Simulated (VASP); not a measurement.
# BN, density of states: which settings are enough?

BN, R3m (no. 160), 2 atoms in the cell. PBEsol; PAW potentials N, B (PBE set). VASP 6.6.1.

Wanted: density of states by 0.5 eV bins within 8 %; centre of the states within 12 eV below the valence top within 0.03 eV.

What the run is for: density of states; Accuracy asked: standard; k mesh of the density: 10 × 10 × 10.

POSCAR:
```
BN
1.0
    1.2511217832      0.7223354983      3.3729344033
   -1.2511217832      0.7223354983      3.3729344033
    0.0000000000     -1.4446709966      3.3729344033
N B
1 1
Direct
    0.6672382000      0.6672382000      0.6672382000
    0.0003288000      0.0003288000      0.0003288000
```

The series start from Plane-wave cutoff (eV): 460; k-point mesh: 17 × 17 × 17; Energy points (NEDOS): 2001; Occupations for the DOS: ISMEAR=-5; Electronic threshold (eV): 1e-6; Precision mode (PREC): Accurate. Each series keeps the choices made before it, and each single choice may use up half of a tolerance.

## Plane-wave cutoff (eV)

| Plane-wave cutoff (eV) | Density of states by 0.5 eV bins, largest deviation against the largest value | Centre of the states within 12 eV below the valence top (eV) | Time (s) |
|---|---|---|---|
| 320 | 1.6 % | -4.385 | 16 |
| 400 | 0.42 % | -4.366 | 17 |
| 460 | 0.033 % | -4.362 | 37 |
| 520 | 0.065 % | -4.360 | 36 |
| 640 (reference) | 0 % | -4.361 | 49 |

## k-point mesh

| k-point mesh | Density of states by 0.5 eV bins, largest deviation against the largest value | Centre of the states within 12 eV below the valence top (eV) | Time (s) |
|---|---|---|---|
| 7 × 7 × 7 | 25 % | -4.257 | 7.6 |
| 9 × 9 × 9 | 23 % | -4.312 | 8.4 |
| 11 × 11 × 11 | 15 % | -4.344 | 9.9 |
| 14 × 14 × 14 | 8.2 % | -4.363 | 13 |
| 17 × 17 × 17 | 7.4 % | -4.366 | 17 |
| 20 × 20 × 20 | 4.6 % | -4.365 | 23 |
| 25 × 25 × 25 | 1.5 % | -4.365 | 38 |
| 30 × 30 × 30 (reference) | 0 % | -4.369 | 61 |

## Energy points (NEDOS)

| Energy points (NEDOS) | Density of states by 0.5 eV bins, largest deviation against the largest value | Centre of the states within 12 eV below the valence top (eV) | Time (s) |
|---|---|---|---|
| 301 | 1.2 % | -4.377 | 38 |
| 501 | 0.6 % | -4.370 | 38 |
| 1001 | 0.18 % | -4.364 | 38 |
| 2001 | 0.083 % | -4.365 | 38 |
| 4001 (reference) | 0 % | -4.365 | 39 |

## Occupations for the DOS

| Occupations for the DOS | Density of states by 0.5 eV bins, largest deviation against the largest value | Centre of the states within 12 eV below the valence top (eV) | Time (s) |
|---|---|---|---|
| ISMEAR=-5 | 0 % | -4.377 | 38 |
| ISMEAR=-4 | 0 % | -4.377 | 38 |
| ISMEAR=0 SIGMA=0.05 | 5.1 % | – | 37 |
| ISMEAR=0 SIGMA=0.1 | 6 % | – | 37 |
| ISMEAR=-15 SIGMA=0.025 | 0 % | -4.377 | 40 |

## Electronic threshold (eV)

| Electronic threshold (eV) | Density of states by 0.5 eV bins, largest deviation against the largest value | Centre of the states within 12 eV below the valence top (eV) | Time (s) |
|---|---|---|---|
| 0.001 | 1.4 % | -4.378 | 39 |
| 0.0001 | 0.3 % | -4.377 | 39 |
| 1e-5 | 0.033 % | -4.378 | 37 |
| 1e-6 (reference) | 0 % | -4.377 | 38 |

## Precision mode (PREC)

| Precision mode (PREC) | Density of states by 0.5 eV bins, largest deviation against the largest value | Centre of the states within 12 eV below the valence top (eV) | Time (s) |
|---|---|---|---|
| Normal | 0.12 % | -4.376 | 29 |
| Accurate (reference) | 0 % | -4.378 | 39 |

## Question

The rows run from the loosest to the tightest. For each series: choose the loosest value from which every tighter one stays within half of the tolerance; for a choice without an order, such as the algorithm, keep the first row unless others stay within half of the tolerance and are at least 30 % faster, and then take the fastest.

## Answer

- Plane-wave cutoff (eV): 400
- k-point mesh: 25 × 25 × 25
- Energy points (NEDOS): 301
- Occupations for the DOS: ISMEAR=-5
- Electronic threshold (eV): 0.001
- Precision mode (PREC): Normal

## All choices together

| Input | Density of states by 0.5 eV bins, largest deviation against the largest value | Centre of the states within 12 eV below the valence top (eV) | Time (s) |
|---|---|---|---|
| defaults for smearing, thresholds and mesh (naive) | 112 % | -4.351 | 15 |
| chosen settings | 1.3 % | -4.376 | 29 |
| reference settings throughout | 0 % | -4.366 | 181 |

The tolerance is met.

## The input

INCAR.step1:
```
SYSTEM = BN
  GGA = PS
  ISMEAR = 0
  SIGMA = 0.03
  LWAVE = .FALSE.
  LCHARG = .TRUE.
  NBANDS = 20
  PREC = Normal
  LASPH = .TRUE.
  LREAL = .FALSE.
  ALGO = Normal
  EDIFF = 0.001
  NELM = 120
  GGA_COMPAT = .FALSE.
  ENCUT = 400
  EFERMI = MIDGAP
  KPAR = 2
```

INCAR.step2, as INCAR.step1 but for:
```
- ISMEAR = 0
- SIGMA = 0.03
- LCHARG = .TRUE.
+ ISMEAR = -5
+ LCHARG = .FALSE.
+ NEDOS = 301
+ LORBIT = 11
+ EMIN = -9.854
+ EMAX = 12.146
+ ICHARG = 11
```

KPOINTS.step1:
```
k-points
0
Gamma
  10 10 10
```

KPOINTS.step2:
```
Automatic mesh
0
Gamma
  25 25 25
  0 0 0
```

Commands (each step's output is kept before the next begins):
```
cat potpaw_PBE.64/N/POTCAR potpaw_PBE.64/B/POTCAR > POTCAR
cp INCAR.step1 INCAR
cp KPOINTS.step1 KPOINTS
mpirun -np 2 vasp_std > vasp.out
cp INCAR.step2 INCAR
cp KPOINTS.step2 KPOINTS
mpirun -np 2 vasp_std > vasp.out
```

The chosen input took VASP 6.6.1 29 s on 2 cores (Intel Xeon 6975P-C (Granite Rapids)), a shared host.

## An input that fails: tetrahedra on too few k points

VASP's message: IBZKPT: tetrahedron method fails for NKPT<4. NKPT = 1.

k mesh: 17 × 17 × 17 becomes 1 × 1 × 1.

Changed tags against the starting input:
```
(step 2)
- NELM = 120
- KPAR = 2
+ NELM = 65
```
